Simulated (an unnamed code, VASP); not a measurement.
**K (bcc) in two plane-wave programs**

Aim: how closely do two programs agree when they are given the same cell, functional and k mesh? The cell is taken from a series of runs on this material, whose earlier steps may have relaxed, scaled, displaced or heated it; both programs get it as it stands.

Program: the unnamed code. Level of theory: plane waves, with VASP 6.6.1 beside it; HSE06. Results are calculated unless marked as measured.

## Step 1: Starting point

Symmetry: Im-3m, No. 229, cubic system. Conventional cell: a = 5.280 Å, b = 5.280 Å, c = 5.280 Å, α = 90.00°, β = 90.00°, γ = 90.00°. Nearest to K lie 8 K at 4.57 Å.

## Step 2: unnamed code: single point, HSE06

The unnamed code runs on its default PAW (the set named soft_2) files.

With cell and atoms fixed, the geometry can't cause a difference; cores, projectors, grids and the points listed under the comparison can.

Input file input.yaml:

```yaml
crystal:
  lattice:
    - [-2.6399914468, 2.6399914468, 2.6399914468]
    - [2.6399914468, -2.6399914468, 2.6399914468]
    - [2.6399914468, 2.6399914468, -2.6399914468]
  atoms:
    - { symbol: K, position: [0.0, 0.0, 0.0] }
basis:
  ecutwfc: 420
  xc_grid: 2
hamiltonian:
  xc: hse06
kpoints:
  mp_grid: { grid: [6, 6, 6] }
scf:
  occupations: { method: fermi_dirac, width: 0.05 }
  max_iter: 150
output:
  forces: true
  stress: true
checkpoint:
  write: "../hse06.run"
  compress: false
  write_wavefunctions: false
  write_every: 100000
```

Started as:

```console
$ dft run input.yaml --threads 4 --pin off --max-ram 9420MiB --backend cpu --events-out ev --progress --plain --runs-dir out
```

Numbers of over 12 decimals in the logs are rounded to 6 here.

The program printed:

```text
Warning: output.stress: scf.convergence.dr2_threshold = 1e-7 eV (the SCF's general default) is looser than the 1e-10 eV advised for a printed stress (1e-10 eV for each atom of the cell: 1). What an SCF threshold leaves in a stress goes as its square root, and in the free energy as the threshold itself, and one threshold admits the most on a small cell: [figures from the program's tests cut] Set scf.convergence.dr2_threshold to 1e-10 eV or tighter. The threshold is an SCF's pass mark: one that does not reach it within its budget of iterations ends unconverged, or closes short of it on a stop that the run arms, and scf.convergence.dr2_threshold's page says what that costs each kind of run
Warning: output.stress: scf.exx.energy_threshold = 1e-6 eV is looser than the 1e-8 eV advised for a stress under a hybrid functional (1e-8 eV for each atom of the cell: 1). Every SCF of the exchange loop can meet its threshold on dr2 while the loop round them stops early: no threshold on dr2 bounds what that leaves in the stress. Set scf.exx.energy_threshold to 1e-8 eV or tighter. The threshold is the loop's pass mark: a loop that does not reach it within its budget of cycles ends unconverged, and scf.exx.energy_threshold's page has the law
Engine: dft, aarch64-unknown-linux-gnu
Pseudopotentials: kind: paw
Pseudopotential: K, paw, valence charge 9, recommended cutoff 420 eV (normal), K.paw
Functional definition: HSE06
  parameter a = 0.25
  parameter omega = 0.11/bohr
  exchange = pbe_x - a*pbe_x_sr(omega) + a*exact_x_sr(omega)
  correlation = pbe_c
Crystal: 1 atoms, lattice volume = 73.598 Å³
Basis set: ecut = 420 eV, 1433 PW (Γ), exchange–correlation on 64×64×64 points (8 copies of the dense FFT grid, shifted against one another)
Bands: 9, of which v1, the nominal top of the filled ones, is band 5 counted from 1 (4 counted from 0)
Symmetry: 48 space group operations
Space group: Im-3m (ITA 229), of the structure as read, at distance tolerance 4.2e-5 Å
k-points: 16 of 216
Non-local potential: K, projectors of the file, l = 0: 3, l = 1: 2, l = 2: 2
PAW form: soft (Blöchl's): semilocal exchange-correlation on the pseudo side does not see the compensation charge
PAW frozen core: K, regenerated for the run's functional, and the local potential with it (the file was generated under x = pbe(κ = 0.804, μ = 0.219515), c = pbe(β = 0.066725))
PAW one-centre angular grid: K, 110 points (default); XC on 64 Gauss nodes
Initial density: superposition of atomic densities (neutral atoms: chi_scale 0, normalization atom), corrected by the library's trained network
Initial wavefunctions: pseudopotential atomic-orbital guess
Functional: x = pbe(κ = 0.804, μ = 0.219515), c = pbe(β = 0.066725), warm-up for x = pbe(κ = 0.804, μ = 0.219515) + 0.25 (exact − pbe) at short range (hse, ω = 0.207870 Å⁻¹), c = pbe(β = 0.066725); HSE06 as pw.x's `hse` composes it (authors' and Libxc's form: `xc: wpbeh`)
SCF iter   1: F=—  HF=-1537.772022 eV  |F-HF|=—  |Δ(HF+E_count)|=         —  Δρ=3.70e-4  dr2=4.70e-5  ethr=1.77e-3  ⟨swp⟩=11.8  Hψ=954  notcnv=0
preconditioner: auto → none  [insulator: Δε(μ)=0.277 eV  Ē_g=4.159 eV  σ=0.050 eV  W_gap=0.56  n_scr=12 (ndim 8)  ℏωp=4.3 eV  f_vac=0.000  D(μ)=2.20/eV (n_scr^D=12)]
SCF iter   2: F=—  HF=-1537.772331 eV  |F-HF|=—  |Δ(HF+E_count)|=   3.09e-4  Δρ=1.79e-4  dr2=1.16e-5  ethr=5.23e-7  ⟨swp⟩=4.4  Hψ=373  notcnv=0  defer=4
iter 3 solved again at ethr=5.73e-10 eV; its pass at ethr=1.29e-7 eV (dr2=5.16e-8 eV) is discarded
SCF iter   3: F=—  HF=-1537.772411 eV  |F-HF|=—  |Δ(HF+E_count)|=   8.02e-5  Δρ=1.13e-5  dr2=5.26e-8  ethr=5.73e-10  ⟨swp⟩=4.1  Hψ=576  notcnv=0  defer=1
SCF iter   4: F=—  HF=-1537.772411 eV  |F-HF|=—  |Δ(HF+E_count)|=   1.56e-7  Δρ=3.01e-6  dr2=2.92e-9  ethr=5.73e-10  ⟨swp⟩=3.1  Hψ=284  notcnv=0  defer=1
SCF iter   5: F=-1537.772411 eV  HF=-1537.772411 eV  |F-HF|=9.28e-11  |Δ(HF+E_count)|=   4.24e-9  Δρ=2.99e-7  dr2=3.70e-11  ethr=3.24e-11  ⟨swp⟩=3.2  Hψ=265  notcnv=0  defer=1
SCF 1 converged in 5 iterations: F = -1537.772411 eV  dr2 = 3.70e-11
  greatest PAW one-centre occupation: 0.988 electrons in one spin orbital (limit 2), on the K atom at site 0 (counted from 0), in its partial waves of l = 0
Initial density: handed on by an earlier stage of this run
Initial wavefunctions: those handed on with the density
Functional: x = pbe(κ = 0.804, μ = 0.219515) + 0.25 (exact − pbe) at short range (hse, ω = 0.207870 Å⁻¹), c = pbe(β = 0.066725); HSE06 as pw.x's `hse` composes it (authors' and Libxc's form: `xc: wpbeh`)
Exchange kernel: α = 0.2500, screened, ω = 0.2079 Å⁻¹, Wigner–Seitz truncation, v(0) = 1046.9095 eV·Å³, q-mesh 6×6×6, nearest image of the exchange supercell L = 27.44 Å, pair-density grid 18×18×18, without the augmentation charges, whose exchange is taken in its separable form by FFT convolution over the k-point mesh (sized by the pseudopotential files, 25×25×25 at the most), smooth part of the exact exchange by density-matrix convolution
Frozen-core exchange: fock
iter 1 solved again at ethr=3.30e-6 eV; its pass at ethr=1.00e-1 eV (dr2=2.97e-4 eV) is discarded
SCF iter   1: F=—  HF=-1538.642288 eV  |F-HF|=—  |Δ(HF+E_count)|=         —  Δρ=1.22e-3  dr2=3.42e-4  ethr=3.30e-6  ⟨swp⟩=7.2  Hψ=913  notcnv=0
preconditioner: auto → none  [insulator: Δε(μ)=0.322 eV  Ē_g=4.715 eV  σ=0.050 eV  W_gap=0.56  n_scr=12 (ndim 8)  ℏωp=4.3 eV  f_vac=0.000  D(μ)=2.19/eV (n_scr^D=12)]
SCF iter   2: F=—  HF=-1538.642233 eV  |F-HF|=—  |Δ(HF+E_count)|=   5.54e-5  Δρ=5.70e-4  dr2=1.01e-4  ethr=3.30e-6  ⟨swp⟩=2.0  Hψ=217  notcnv=0
SCF iter   3: F=—  HF=-1538.642222 eV  |F-HF|=—  |Δ(HF+E_count)|=   1.06e-5  Δρ=1.07e-5  dr2=2.38e-5  ethr=7.72e-7  ⟨swp⟩=2.4  Hψ=223  notcnv=0
SCF iter   4: F=—  HF=-1538.642583 eV  |F-HF|=—  |Δ(HF+E_count)|=   3.60e-4  Δρ=5.59e-5  dr2=1.85e-6  ethr=5.88e-10  ⟨swp⟩=6.1  Hψ=693  notcnv=0  defer=4
SCF iter   5: F=-1538.642583 eV  HF=-1538.642583 eV  |F-HF|=1.31e-7  |Δ(HF+E_count)|=   1.22e-7  Δρ=1.77e-5  dr2=2.96e-7  ethr=5.88e-10  ⟨swp⟩=4.2  Hψ=410  notcnv=0  defer=1
SCF 2 stopped early in 5 iterations: F = -1538.642583 eV  dr2 = 2.96e-7
  greatest PAW one-centre occupation: 0.989 electrons in one spin orbital (limit 2), on the K atom at site 0 (counted from 0), in its partial waves of l = 0
hybrid outer 1: dexx = +4.099e-4 eV, tail = 2.96e-6 eV
Exchange kernel: α = 0.2500, screened, ω = 0.2079 Å⁻¹, Wigner–Seitz truncation, v(0) = 1046.9095 eV·Å³, q-mesh 6×6×6, nearest image of the exchange supercell L = 27.44 Å, pair-density grid 18×18×18, without the augmentation charges, whose exchange is taken in its separable form by FFT convolution over the k-point mesh (sized by the pseudopotential files, 25×25×25 at the most), smooth part of the exact exchange by density-matrix convolution
Frozen-core exchange: fock
SCF iter   1: F=—  HF=-1538.642615 eV  |F-HF|=—  |Δ(HF+E_count)|=         —  Δρ=2.94e-5  dr2=1.52e-7  ethr=1.65e-7  ⟨swp⟩=5.6  Hψ=495  notcnv=0
preconditioner: auto → none  [insulator: Δε(μ)=0.323 eV  Ē_g=4.717 eV  σ=0.050 eV  W_gap=0.56  n_scr=12 (ndim 8)  ℏωp=4.3 eV  f_vac=0.000  D(μ)=2.19/eV (n_scr^D=12)]
SCF iter   2: F=-1538.642615 eV  HF=-1538.642615 eV  |F-HF|=4.62e-9  |Δ(HF+E_count)|=   5.81e-8  Δρ=3.69e-6  dr2=7.80e-9  ethr=1.55e-9  ⟨swp⟩=2.2  Hψ=221  notcnv=0
SCF 3 converged in 2 iterations: F = -1538.642615 eV  dr2 = 7.80e-9
  Residual-converged pass: ⟨swp⟩=3.2  Hψ=285  notcnv=0  max |occ|·‖R‖ = 2.3e-6 eV (tolerance 2.4e-6 eV)  dr2=7.77e-9  dr2_onsite=6.28e-10  max |Δocc| = 1.6e-11
hybrid outer 2: dexx = +8.775e-8 eV, tail = 1.89e-8 eV, Δε = 9.77e-4 eV (about 8.14e-5 eV left of the loop's levels)
hybrid SCF converged: 2 outer / 7 inner (+5 warm-up), last move |dexx| = 8.78e-8 eV, tail = 1.89e-8 eV
Stability not checked: this state was not tested for a lower state beside it, because the functional holds exact exchange (a hybrid, or Hartree-Fock), whose exchange loop this test does not read (fock_operator; see scf.lower_state_search)
Free energy (F): -1538.642615 eV
Frozen-core exchange: fock
Harris-Foulkes:  -1538.642615 eV  (|F-HF|=4.62e-9)
Internal energy: -1538.627291 eV  (E = F + TS)
E sigma→0 (E₀):  -1538.634953 eV
Entropy (-TS):   -0.015324 eV (-15.324 meV/atom)
Fermi energy:    1.819752 eV
--- Per-component energies (eV) ---
  E_band       = -158.623947
  E_kinetic    = 252.369038
  E_local      = -754.636170  (includes V_loc(G=0)·N_el)
  E_nonlocal   = 12.939702
  E_hartree    = 269.265061
  E_xc         = -106.901749
  E_vxc        = -129.292278  (∫ρ·V_xc dr)
  E_exx        = -23.452715  (= α·E_x^exact, valence–valence)
  E_paw        = -786.108043  (= ΣΔE_a)
  E_vpaw       = -31.629852  (= ΣTr[D̂ρ^β])
  E_aug_tail   = -0.000003  (compensation charges beyond the density's cutoff)
  E_ewald      = -401.961282
  E_core_change = -0.141127  (= ΣΔE_core)
  E_smearing   = -0.015324  (= −TS)
  E_closure    = -0.000002  (closes the sum)
  Σ components = -1538.642615   (vs F -1538.642615, Δ=0.00e0)
--- Forces (eV/Å), atoms counted from 1 ---
  atom   1  K     -0.00000000    -0.00000000    -0.00000000
  max |Σ_I F_I| component: 6.00e-31 eV/Å
--- Stress (GPa, compression-positive) ---
        0.133022      -0.000000       0.000000
       -0.000000       0.133022      -0.000000
       -0.000000      -0.000000       0.133022
  P = ⅓ Tr σ = 0.1330 GPa (1.330 kbar)
--- Band table (eV; the first three rows and the last of 16) ---
  k-point 0: bands = ["-33.3520", "-15.4388", "-15.4388", "-15.4388", "-0.7345", "6.7120", "6.7120"]
  k-point 1: bands = ["-33.3510", "-15.4564", "-15.4445", "-15.4387", "-0.3267", "5.9334", "6.2683"]
  k-point 2: bands = ["-33.3489", "-15.4908", "-15.4558", "-15.4386", "0.8120", "4.2282", "5.6674"]
  k-point 15: bands = ["-33.3447", "-15.4875", "-15.4875", "-15.4875", "3.7640", "3.7640", "5.5330"]
  guard bands above this table: 2 of the run's 9 bands. The solve was not asked for them (output.publish_guard_bands: true or output.eigenvalues: true publishes all)
```

Run time: 21 s. Hardware: 4 threads of Arm Neoverse V2, overloaded host.

The run ends at a pressure of 0.13 GPa.

## Step 3: VASP: single point, HSE06

The same cell, functional, mesh and smearing now go to VASP, with its own data sets.

Lines of VASP's logs that name or quote its potential files are left out.

The run reads the wave functions of an earlier VASP run, which isn't shown here.

Input file INCAR:

```
SYSTEM = K
PREC = Accurate
ENCUT = 400
EDIFF = 1E-06
NELM = 100
ISMEAR = -1
SIGMA = 0.05
LREAL = .FALSE.
ALGO = Normal
LHFCALC = .TRUE.
AEXX = 0.25
GGA = PE
HFSCREEN = 0.208
LASPH = .TRUE.
NBANDS = 10
PRECFOCK = Fast
LORBIT = 11
LWAVE = .FALSE.
LCHARG = .FALSE.
KPAR = 8
ISIF = 2
```

Input file POSCAR:

```
K
1.0
   -2.6399914468      2.6399914468      2.6399914468
    2.6399914468     -2.6399914468      2.6399914468
    2.6399914468      2.6399914468     -2.6399914468
K
1
Direct
    0.0000000000      0.0000000000      0.0000000000
```

Input file KPOINTS:

```
Automatic mesh
0
Gamma
6 6 6
0 0 0
```

The projector-augmented-wave data sets are K_sv (PBE family, release 64).

Started as:

```console
$ mpirun -np 8 vasp_std
```

The program printed:

```text
[banner, memory and clock lines left out]
running    8 mpi-ranks, on    1 nodes
 distrk:  each k-point on    1 cores,    8 groups
 distr:  one band on    1 cores,    1 groups

 POSCAR found type information on POSCAR K
 POSCAR found :  1 types and       1 ions
|                                                                             |
|           W    W    AA    RRRRR   N    N  II  N    N   GGGG   !!!           |
|           W    W   A  A   R    R  NN   N  II  NN   N  G    G  !!!           |
|           W    W  A    A  R    R  N N  N  II  N N  N  G       !!!           |
|           W WW W  AAAAAA  RRRRR   N  N N  II  N  N N  G  GGG   !            |
|           WW  WW  A    A  R   R   N   NN  II  N   NN  G    G                |
|           W    W  A    A  R    R  N    N  II  N    N   GGGG   !!!           |
|                                                                             |
|     For optimal performance we recommend to set                             |
|       NCORE = 2 up to number-of-cores-per-socket                            |
|     NCORE specifies how many cores store one orbital (NPAR=cpu/NCORE).      |
|     This setting can greatly improve the performance of VASP for DFT.       |
|     The default, NCORE=1 might be grossly inefficient on modern             |
|     multi-core architectures or massively parallel machines. Do your        |
|     Unfortunately you need to use the default for GW and RPA                |
|     calculations (for HF NCORE is supported but not extensively tested      |
|     yet).                                                                   |
|                                                                             |

 LDA part: xc-table for (Slater+PW92), standard interpolation
 found WAVECAR, reading the header
 POSCAR, INCAR and KPOINTS ok, starting setup
 FFT: planning ... GRIDC
 FFT: planning ... GRID_SOFT
 FFT: planning ... GRID
 reading WAVECAR
 the WAVECAR file was read successfully
 initial charge from wavefunction
 entering main loop
       N       E                     dE             d eps       ncg     rms          rms(c)
DAV:   1    -0.109517019947E+01   -0.10952E+01   -0.81733E-02   366   0.300E+00    0.869E-01
DAV:   2    -0.109570095315E+01   -0.53075E-03   -0.11369E-03   460   0.217E-01    0.536E-01
DAV:   3    -0.109568847567E+01    0.12477E-04   -0.63098E-05   490   0.683E-02    0.308E-01
DAV:   4    -0.109568376246E+01    0.47132E-05   -0.14992E-05   494   0.359E-02    0.178E-01
DAV:   5    -0.109568234799E+01    0.14145E-05   -0.35085E-06   504   0.166E-02    0.105E-01
DAV:   6    -0.109568165752E+01    0.69047E-06   -0.88898E-07   398   0.808E-03
   1 F= -.10956817E+01 E0= -.10880196E+01  d E =-.153240E-01
```

OUTCAR, selected parts (step 3):

```text
ion  position               nearest neighbor table
   1  0.000  0.000  0.000-

  LATTYP: Found a body centered cubic cell.
 ALAT       =     5.2799828936

 Subroutine GETGRP returns: Found 48 space group operations
 (whereof 48 operations were pure point group operations)

The static configuration has the point symmetry O_h .

 Found     16 irreducible k-points:

   k-points           NKPTS =     16   k-points in BZ     NKDIM =    216   number of bands    NBANDS=     10

   dimension x,y,z NGX =    30 NGY =   30 NGZ =   30
   dimension x,y,z NGXF=    60 NGYF=   60 NGZF=   60

   ENCUT  =  400.0 eV  29.40 Ry    5.42 a.u.   7.46  7.46  7.46*2*pi/ulx,y,z

   NELECT =       9.0000    total number of electrons

 k-points in reciprocal lattice and weights: Automatic mesh
   0.00000000  0.00000000  0.00000000       0.005
   0.16666667  0.00000000  0.00000000       0.056
   0.33333333  0.00000000  0.00000000       0.056
   0.50000000  0.00000000  0.00000000       0.028
   0.16666667  0.16666667  0.00000000       0.111
   0.33333333  0.16666667 -0.00000000       0.222
   0.33333333  0.33333333  0.00000000       0.037
   0.16666667  0.16666667  0.16666667       0.037
   0.33333333  0.16666667  0.16666667       0.056
[...]
0.50000000  0.50000000  0.33333333       0.056
   0.50000000  0.50000000  0.50000000       0.005

  exchange ACFDT corr.  =         0.00000000  see jH, gK, PRB 81, 115126

 average (electrostatic) potential at core
       1 -34.7469

 E-fermi :  -0.0579

 k-point     1 :       0.0000    0.0000    0.0000
  band No.  band energies     occupation
      1     -35.2599      2.00000
      2     -17.3443      2.00000
      3     -17.3443      2.00000
      4     -17.3443      2.00000
      5      -2.6126      2.00000
      6       4.8326      0.00000
      7       4.8326      0.00000
      8       4.8326      0.00000
      9       5.7949      0.00000
     10       5.7949      0.00000

 k-point     2 :       0.1667    0.0000    0.0000
  band No.  band energies     occupation
      1     -35.2588      2.00000
      2     -17.3619      2.00000
      3     -17.3500      2.00000
      4     -17.3443      2.00000
      5      -2.2047      2.00000
      6       4.0553      0.00000
      7       4.3893      0.00000
      8       5.1064      0.00000
      9       5.5216      0.00000
     10       5.6858      0.00000

 k-point     3 :       0.3333    0.0000    0.0000
  band No.  band energies     occupation
      1     -35.2568      2.00000
      2     -17.3960      2.00000
      3     -17.3612      2.00000
      4     -17.3441      2.00000
      5      -1.0659      2.00000
      6       2.3514      0.00000
      7       3.7886      0.00000
      8       5.6024      0.00000
      9       5.7499      0.00000
     10       5.8847      0.00000

  Total        0.0623011      0.0623011      0.0623011     -0.0000000     -0.0000000      0.0000000
  in kB        1.3562473      1.3562473      1.3562473     -0.0000000     -0.0000000      0.0000000
  external PRESSURE =       1.3562473 kB  Pullay stress =       0.0000000 kB

  energy-cutoff  :      400.00
  volume of cell :       73.60
      direct lattice vectors                 reciprocal lattice vectors
    -2.639991447  2.639991447  2.639991447     0.000000000  0.189394553  0.189394553
     2.639991447 -2.639991447  2.639991447     0.189394553  0.000000000  0.189394553
     2.639991447  2.639991447 -2.639991447     0.189394553  0.189394553  0.000000000

 POSITION                                       TOTAL-FORCE (eV/Angst)
 -----------------------------------------------------------------------------------
      0.00000      0.00000      0.00000        -0.000000      0.000000      0.000000
 -----------------------------------------------------------------------------------
    total drift:                                0.000000     -0.000000      0.000000

  FREE ENERGIE OF THE ION-ELECTRON SYSTEM (eV)
  ---------------------------------------------------
  free  energy   TOTEN  =        -1.0956816575 eV

  energy  without entropy=       -1.0803576144  energy(sigma->0) =       -1.08801964

 total charge
# of ion       s       p       d       tot
------------------------------------------
    1        1.979   5.600   0.004   7.583

[... 3 further parts left out ...]
```

This run has no spin polarisation. Its electron count is odd, so without a moment it is a metal by construction. The k-mesh is coarse for exact exchange; levels may shift by about 0.1 eV on a finer one.

## Step 4: Side by side

Known differences besides the potentials themselves: exact exchange at q = 0 is treated differently, which shows on coarse meshes; VASP keeps PBE cores, the unnamed code makes them for the functional; the cutoff is 420 eV in the unnamed code and 400 eV in VASP; VASP takes a coarser grid for exact exchange (PRECFOCK = Fast). Total energies have different zeros and are not compared.

The two programs side by side:

| quantity | unnamed code | VASP | difference |
| --- | --- | --- | --- |
| pressure (GPa) | 0.13 | 0.14 | 0.00 |

## Step 5: Results

```json
{
  "difference in pressure (single point, HSE06)": "-0.0026 GPa"
}
```

What this shows: The difference in pressure is -0.0026 GPa (single point, HSE06), within the 1 GPa picked in this series as the mark of a large difference. Such differences can come from data sets, numerical settings and the points named under the comparisons, not from the functional's error against experiment.

[Lines on the potential files, build, host, timing and source positions are cut from VASP's logs without a mark.]

[Logs are printed without paths, hosts, clocks, repeated set-up lines and the standing remarks that a program may print on its own settings, such as how far it seeks lower states.]

[Hosts, paths, dates, database ids (printed as entryN), source tags and the programs' standing remarks are cut or masked in the printed files.]

[VASP runs that did not converge can be left out without a line of their own.]
